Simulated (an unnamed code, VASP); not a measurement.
# KTaO3 in two plane-wave programs, part 3 of 3

Wanted: the spread between two codes on one cell, functional and k mesh. The cell is taken from a series of VASP runs on this material, whose earlier steps may have relaxed, scaled or displaced it; both programs get it as it stands.

VASP 6.6.1 and the unnamed code.

So far: Starting point; VASP: zone-centre phonons, PBE.

## Step 3: unnamed code: zone-centre phonons, PBE

Level of this step: the unnamed code beside VASP: Kohn-Sham DFT, plane waves, PBE (unnamed code).

The unnamed code runs on its default PAW (the set named soft_2) files.

The same cell, functional and mesh now go to the unnamed code, which takes its cutoff from its data sets.

Input file input.yaml:

```yaml
crystal:
  lattice:
    - [4.0284645437, 0.0, 0.0]
    - [0.0, 4.0284645437, 0.0]
    - [0.0, 0.0, 4.0284645437]
  atoms:
    - { symbol: Ta, position: [0.0, 0.0, 0.0] }
    - { symbol: K, position: [0.5, 0.5, 0.5] }
    - { symbol: O, position: [0.0, 0.0, 0.5] }
    - { symbol: O, position: [0.0, 0.5, 0.0] }
    - { symbol: O, position: [0.5, 0.0, 0.0] }
hamiltonian:
  xc: pbe
  pseudopotentials: { kind: paw }
kpoints:
  mp_grid: { grid: [6, 6, 6] }
scf:
  occupations: { method: fixed }
phonons:
  method: dfpt
  qpoints: [[0, 0, 0]]
  dielectric: true
  rigid_motions: translations
```

Started as:

```console
dft run input.yaml --threads 4 --pin off --max-ram 9216MiB --backend cpu --events-out ev --progress --plain --runs-dir out
```

Numbers of over 12 decimals in the logs are rounded to 6 here.

Output:

```text
Engine: dft, x86_64-unknown-linux-gnu
Pseudopotentials: kind: paw
Pseudopotential: Ta, paw, valence charge 13, recommended cutoff 420 eV (normal), Ta.paw
Pseudopotential: K, paw, valence charge 9, recommended cutoff 420 eV (normal), K.paw
Pseudopotential: O, paw, valence charge 6, recommended cutoff 420 eV (normal), O.paw
Functional definition: PBE
  parameter kappa = 0.804
  parameter beta = 0.066725
  exchange = pbe_x(kappa = kappa, mu = beta*pi^2/3)
  correlation = pbe_c(beta = beta)
Crystal: 5 atoms, lattice volume = 65.376 Å³
Basis set: ecut = 420 eV, 1309 PW (Γ), exchange–correlation on 54×54×54 points (8 copies of the dense FFT grid, shifted against one another)
Bands: 25, of which v1, the nominal top of the filled ones, is band 20 counted from 1 (19 counted from 0)
Symmetry: 48 space group operations
k-points: 80 of 216 (irreducible under 2 space group operations, time reversal used)
Non-local potential: Ta, projectors of the file, l = 0: 3, l = 1: 2, l = 2: 2, l = 3: 1
Non-local potential: K, projectors of the file, l = 0: 3, l = 1: 2, l = 2: 2
Non-local potential: O, projectors of the file, l = 0: 2, l = 1: 2, l = 2: 1
PAW form: soft (Blöchl's): semilocal exchange-correlation on the pseudo side does not see the compensation charge
PAW one-centre angular grid: Ta, 590 points (default); XC on 64 Gauss nodes
PAW one-centre angular grid: K, 110 points (default); XC on 64 Gauss nodes
PAW one-centre angular grid: O, 110 points (default); XC on 64 Gauss nodes
Initial density: superposition of atomic densities (neutral atoms: chi_scale 0, normalization atom), corrected by the library's trained network
Initial wavefunctions: pseudopotential atomic-orbital guess
Functional: x = pbe(κ = 0.804, μ = 0.219515), c = pbe(β = 0.066725)
SCF iter   1: F=—  HF=-13178.227600 eV  |F-HF|=—  |Δ(HF+E_count)|=         —  Δρ=9.91e-4  dr2=1.98e-4  ethr=1.77e-3  ⟨swp⟩=4.5  Hψ=8454  notcnv=0  defer=202
preconditioner: auto → Resta (q_TF=auto, 2.514 Å⁻¹)  ε∞=4.7  [insulator: Δε(μ)=2.148 eV  Ē_g=12.991 eV  n_scr=18 (ndim 8)  ℏωp=25.2 eV  f_vac=0.016  ε∞_Penn≈4.7]
SCF iter   2: F=—  HF=-13178.228092 eV  |F-HF|=—  |Δ(HF+E_count)|=   4.92e-4  Δρ=5.02e-4  dr2=5.52e-5  ethr=4.95e-7  ⟨swp⟩=2.0  Hψ=4415  notcnv=0  defer=225
SCF iter   3: F=—  HF=-13178.228239 eV  |F-HF|=—  |Δ(HF+E_count)|=   1.47e-4  Δρ=2.51e-4  dr2=1.53e-5  ethr=1.38e-7  ⟨swp⟩=2.6  Hψ=3023  notcnv=0  defer=161
SCF iter   4: F=—  HF=-13178.228286 eV  |F-HF|=—  |Δ(HF+E_count)|=   4.76e-5  Δρ=3.18e-5  dr2=5.73e-7  ethr=3.81e-8  ⟨swp⟩=2.2  Hψ=3283  notcnv=0  defer=102
SCF iter   5: F=—  HF=-13178.228287 eV  |F-HF|=—  |Δ(HF+E_count)|=   4.60e-7  Δρ=7.08e-6  dr2=4.63e-8  ethr=1.43e-9  ⟨swp⟩=2.0  Hψ=2721  notcnv=0  defer=80
SCF iter   6: F=—  HF=-13178.228287 eV  |F-HF|=—  |Δ(HF+E_count)|=  4.31e-10  Δρ=1.76e-6  dr2=1.14e-9  ethr=1.16e-10  ⟨swp⟩=2.1  Hψ=2826  notcnv=0  defer=80
SCF iter   7: F=-13178.228287 eV  HF=-13178.228287 eV  |F-HF|=3.27e-11  |Δ(HF+E_count)|=   1.30e-9  Δρ=2.10e-7  dr2=1.78e-11  ethr=1.00e-12  ⟨swp⟩=10.6  Hψ=13510  notcnv=0
SCF 1 converged in 7 iterations: F = -13178.228287 eV  dr2 = 1.78e-11
  greatest PAW one-centre occupation: 0.999 electrons in one spin orbital (limit 2), on the Ta atom at site 0 (counted from 0), in its partial waves of l = 0
DFPT response loops at Γ: preconditioner auto → none (the input reference at scf.mixing.eps_inf says where Resta's filter doesn't serve); β = 0.50; Broyden in place of MSR1
── the response to a field inside a basis, on 8×8×8 k-points: an SCF that follows is theirs, and a resumed run solves both again ──
Bands: 21, of which v1, the nominal top of the filled ones, is band 20 counted from 1 (19 counted from 0)
k-points: 20 of 512
Initial density: handed on by an earlier stage of this run
Initial wavefunctions: pseudopotential atomic-orbital guess (no wavefunctions were taken with the density)
Eigensolver: Dense (20 Hₖ)
SCF iter   1: F=—  HF=-13178.228025 eV  |F-HF|=—  |Δ(HF+E_count)|=         —  Δρ=4.47e-4  dr2=2.14e-5  ethr=1.00e-1
preconditioner: auto → Resta (q_TF=auto, 2.514 Å⁻¹)  ε∞=6.4  [insulator: Δε(μ)=2.411 eV  Ē_g=10.845 eV  n_scr=18 (ndim 8)  ℏωp=25.2 eV  f_vac=0.016  ε∞_Penn≈6.4]
SCF iter   2: F=—  HF=-13178.228031 eV  |F-HF|=—  |Δ(HF+E_count)|=   5.83e-6  Δρ=2.11e-4  dr2=7.63e-6  ethr=5.36e-8
SCF iter   3: F=—  HF=-13178.228034 eV  |F-HF|=—  |Δ(HF+E_count)|=   3.12e-6  Δρ=7.94e-5  dr2=1.15e-6  ethr=1.91e-8
SCF iter   4: F=-13178.228034 eV  HF=-13178.228034 eV  |F-HF|=1.53e-8  |Δ(HF+E_count)|=   1.34e-7  Δρ=8.95e-6  dr2=4.78e-8  ethr=2.89e-9
SCF 1 converged in 4 iterations: F = -13178.228034 eV  dr2 = 4.78e-8
DFPT response loops at Γ: mixed as the last ones told, above
SCF converged after 7 iterations
Free energy (F): -13178.228287 eV
Harris-Foulkes:  -13178.228287 eV  (|F-HF|=3.27e-11)
Internal energy: -13178.228287 eV  (E = F + TS)
E sigma→0 (E₀):  -13178.228287 eV
Fermi energy:    8.380642 eV
--- Per-component energies (eV) ---
  E_band       = -268.267510
  E_kinetic    = 1143.111515
  E_local      = -2259.758374  (includes V_loc(G=0)·N_el)
  E_nonlocal   = 169.956769
  E_hartree    = 789.410816
  E_xc         = -575.288148
  E_vxc        = -651.766551  (∫ρ·V_xc dr)
  E_paw        = -9652.460126  (= ΣΔE_a)
  E_vpaw       = -248.639878  (= ΣTr[D̂ρ^β])
  E_aug_tail   = 0.007382  (compensation charges beyond the density's cutoff)
  E_ewald      = -2793.208121
  E_smearing   = -0.000000  (= −TS)
  E_closure    = 0.000000  (closes the sum)
  Σ components = -13178.228287   (vs F -13178.228287, Δ=0.00e0)
--- Band table (eV; the first three rows and the last of 80) ---
  k-point 0: bands = [... 16 lower, 7.3750, 7.7583, 7.7583, 7.7583, 10.5339, 10.5339, 10.5339, 14.7793, ... 1 higher]
  k-point 1: bands = [... 16 lower, 7.1243, 7.2621, 7.6517, 7.6517, 10.5690, 11.2911, 11.2911, 14.8652, ... 1 higher]
  k-point 2: bands = [... 16 lower, 6.5198, 7.0498, 7.5747, 7.5747, 10.6413, 12.5927, 12.5927, 14.8833, ... 1 higher]
  k-point 79: bands = [... 16 lower, 4.5869, 8.3806, 8.3806, 8.3806, 14.6209, 14.6209, 14.6209, 17.2076, ... 1 higher]
--- Phonons (Γ-DFPT): 4 representative perturbations + reference, on 80 of 216 k-points (Σ response iterations 12) ---
  k mesh reduced under 2 symmetry operations, with k and −k counted as one. Each operation leaves every solved perturbation unchanged. A smaller set is not considered because the run solves the response to a homogeneous field
  ASR residual: 1.640e-3 → 0.000e0 eV/Å²; symmetrization residual: 3.965e-6 eV/Å²
  ASR residual per site (eV/Å²): 1.64e-3 1.84e-5 1.33e-3 1.33e-3 1.33e-3
  Γ frequencies (cm⁻¹): -96.98 -96.98 -96.98 0.00 0.00 0.00 176.50 176.50 176.50 263.21 263.21 263.21 499.48 499.48 499.48
  ε∞ (high-frequency dielectric tensor):
        5.414995     0.000000    -0.000000
        0.000000     5.414995     0.000000
       -0.000000     0.000000     5.414995
  softest optical mode at Γ: -96.98 cm⁻¹; the repairs (sum rule, projections) moved no ω² at Γ by more than (4.85 cm⁻¹)²
  Born effective charges Z* (e; rows j = field, columns β = displacement):
    site 0:
         8.73682    0.00000    0.00000
        -0.00000    8.73682    0.00000
         0.00000   -0.00000    8.73682
    site 1:
         1.14813    0.00000   -0.00000
        -0.00000    1.14813    0.00000
         0.00000   -0.00000    1.14813
    site 2:
        -1.65609    0.00000   -0.00000
        -0.00000   -1.65609    0.00000
        -0.00000   -0.00000   -6.57276
    site 3:
        -1.65609    0.00000    0.00000
         0.00000   -6.57276    0.00000
        -0.00000    0.00000   -1.65609
    site 4:
        -6.57276   -0.00000   -0.00000
        -0.00000   -1.65609    0.00000
        -0.00000    0.00000   -1.65609
  Z* charge neutrality: 4.487e-3 e pre-enforcement
  solved inside a basis spanned on kpoints, on 8×8×8 k-points, its susceptibility summed on 10×10×10: ε∞ is read to err by 1.7e-2, Z* by 4.0e-2 e (field_mesh: kpoints solves on kpoints); Z* is corrected for what the basis lacks
  optical modes at Γ without the LO–TO term, one row a degenerate level:
      ω (cm⁻¹)  modes    IR ((D/Å)²/amu)
        -96.98      3           173.5811
        176.50      3            12.7375
        263.21      3             0.0000
        499.48      3            55.8317
  optical modes at Γ + LO–TO along q̂ = [1.0000, 0.0000, 0.0000]:
      ω (cm⁻¹)  modes    IR ((D/Å)²/amu)
        -96.98      2           115.7208
        167.01      1             0.0625
[...]
optical modes at Γ + LO–TO along q̂ = [0.0000, 1.0000, 0.0000]:
      ω (cm⁻¹)  modes    IR ((D/Å)²/amu)
[...]
754.67      1            74.6642
  optical modes at Γ + LO–TO along q̂ = [0.0000, 0.0000, 1.0000]:
      ω (cm⁻¹)  modes    IR ((D/Å)²/amu)
        -96.98      2           115.7208
        167.01      1             0.0625
        176.50      2             8.4917
        263.21      3             0.0000
        400.15      1             5.9900
        499.48      2            37.2211
        754.67      1            74.6642
--- Phonons (arbitrary-q DFPT): 1 explicit q-point ---
  q = [0, 0, 0] (of the zone-centre solve; hermiticity 8.96e-7, symmetrization 1.85e-7): -96.98 -96.98 -96.98 -0.00 -0.00 -0.00 176.50 176.50 176.50 263.21 263.21 263.21 499.48 499.48 499.48
  sum rule: each row above includes the acoustic sum rule's correction from the zone centre's row sums; it moved no ω² by more than (4.75 cm⁻¹)²
```

The job ended after 20 s (4 threads of Intel Xeon Platinum 8488C (Sapphire Rapids), shared host; peak memory 0.86 GiB; 72 s of CPU time).

## Step 4: Side by side

Known differences besides the potentials themselves: the data sets hold 40 valence electrons in the unnamed code (default PAW (the set named soft_2) files) and 38 in VASP; the cutoff is 420 eV in the unnamed code and 520 eV in VASP; VASP leaves aspherical gradient terms in its spheres out (LASPH is not set), the unnamed code keeps them. Total energies have different zeros and are not compared.

Both answers:

| quantity | unnamed code | VASP | difference |
| --- | --- | --- | --- |
| ε∞ xx | 5.42 | 5.54 | -2.26 % |
| ε∞ yy | 5.42 | 5.54 | -2.26 % |
| ε∞ zz | 5.42 | 5.54 | -2.26 % |
| Born charge of Ta1 (mean of the diagonal) (e) | 8.74 | 8.86 | -0.12 |
| Born charge of K2 (mean of the diagonal) (e) | 1.15 | 1.15 | -0.01 |
| Born charge of O3 (mean of the diagonal) (e) | -3.29 | -3.34 | +0.04 |
| optical mode 1 to 3 (imaginary, printed as negative) (cm⁻¹) | -97.0 | -68.4 | -28.6 |
| optical mode 4 to 6 (cm⁻¹) | 176.5 | 179.6 | -1.70 % |
| optical mode 7 to 9 (cm⁻¹) | 263.2 | 263.2 | +0.00 % |
| optical mode 10 to 12 (cm⁻¹) | 499.5 | 505.6 | -1.20 % |

Modes are paired by rising frequency and degeneracy, not by their patterns, so a pair may still set unlike modes beside each other.

## Step 5: Further runs

Further runs change the set-up of one program: the unnamed code's method, potentials or start, or VASP's data sets, cutoff or form of LDA. The table gives the unnamed code less VASP for each quantity, since a change that brings one quantity closer may part another.

| run | ε∞ xx (%) | ε∞ yy (%) | ε∞ zz (%) | optical mode 1 to 3 (imaginary, printed as negative) (cm⁻¹) | optical mode 4 to 6 (%) | optical mode 7 to 9 (%) |
| --- | --- | --- | --- | --- | --- | --- |
| as above | -2.3 | -2.3 | -2.3 | -29 | -1.7 | 0.0049 |
| unnamed code's larger PAW set (cutoff 900 eV) | -1.9 | -1.9 | -1.9 | -28 | -1.7 | -0.31 |
| norm-conserving potentials (cutoff 1240 eV) | -1.5 | -1.5 | -1.5 | -25 | -1.7 | -0.34 |

Wall times of the further runs, in the table's order: the unnamed code 64 s and the unnamed code 84 s, on 4 threads of Intel Xeon Platinum 8488C (Sapphire Rapids), shared host.

## Step 6: Summary of results

```json
{
  "r.m.s. difference of the optical zone-centre modes, each program's sorted by frequency (zone-centre phonons, PBE)": "15 cm⁻¹",
  "difference in ε∞ xx (zone-centre phonons, PBE)": "-2.3 %"
}
```

**Reading.** The r.m.s. difference of the optical zone-centre modes, each program's sorted by frequency is 15 cm⁻¹ (zone-centre phonons, PBE). Among the rows given in per cent, the largest difference of the zone-centre phonons, PBE pair is in ε∞ xx, -2.3 %; the dielectric tensor converges slowly with the mesh, which the unnamed code refines and VASP takes as typed. Zone-centre phonons, PBE, the unnamed code's larger PAW set (cutoff 900 eV): the difference in optical mode 7 to 9 goes from 0.0049 to -0.31 %. Zone-centre phonons, PBE, norm-conserving potentials (cutoff 1240 eV): the difference in ε∞ xx goes from -2.3 to -1.5 %; the difference in ε∞ yy goes from -2.3 to -1.5 %; the difference in ε∞ zz goes from -2.3 to -1.5 %; the difference in optical mode 7 to 9 goes from 0.0049 to -0.34 %. Such differences can come from data sets, numerical settings and the points named under the comparisons, not from the functional's error against experiment.

[Lines on the potential files, build, host, timing and source positions are cut from VASP's logs without a mark.]

[Logs are printed without paths, hosts, clocks, repeated set-up lines and the standing remarks that a program may print on its own settings, such as how far it seeks lower states.]

[Hosts, paths, dates, database ids (printed as entryN), source tags and the programs' standing remarks are cut or masked in the printed files.]
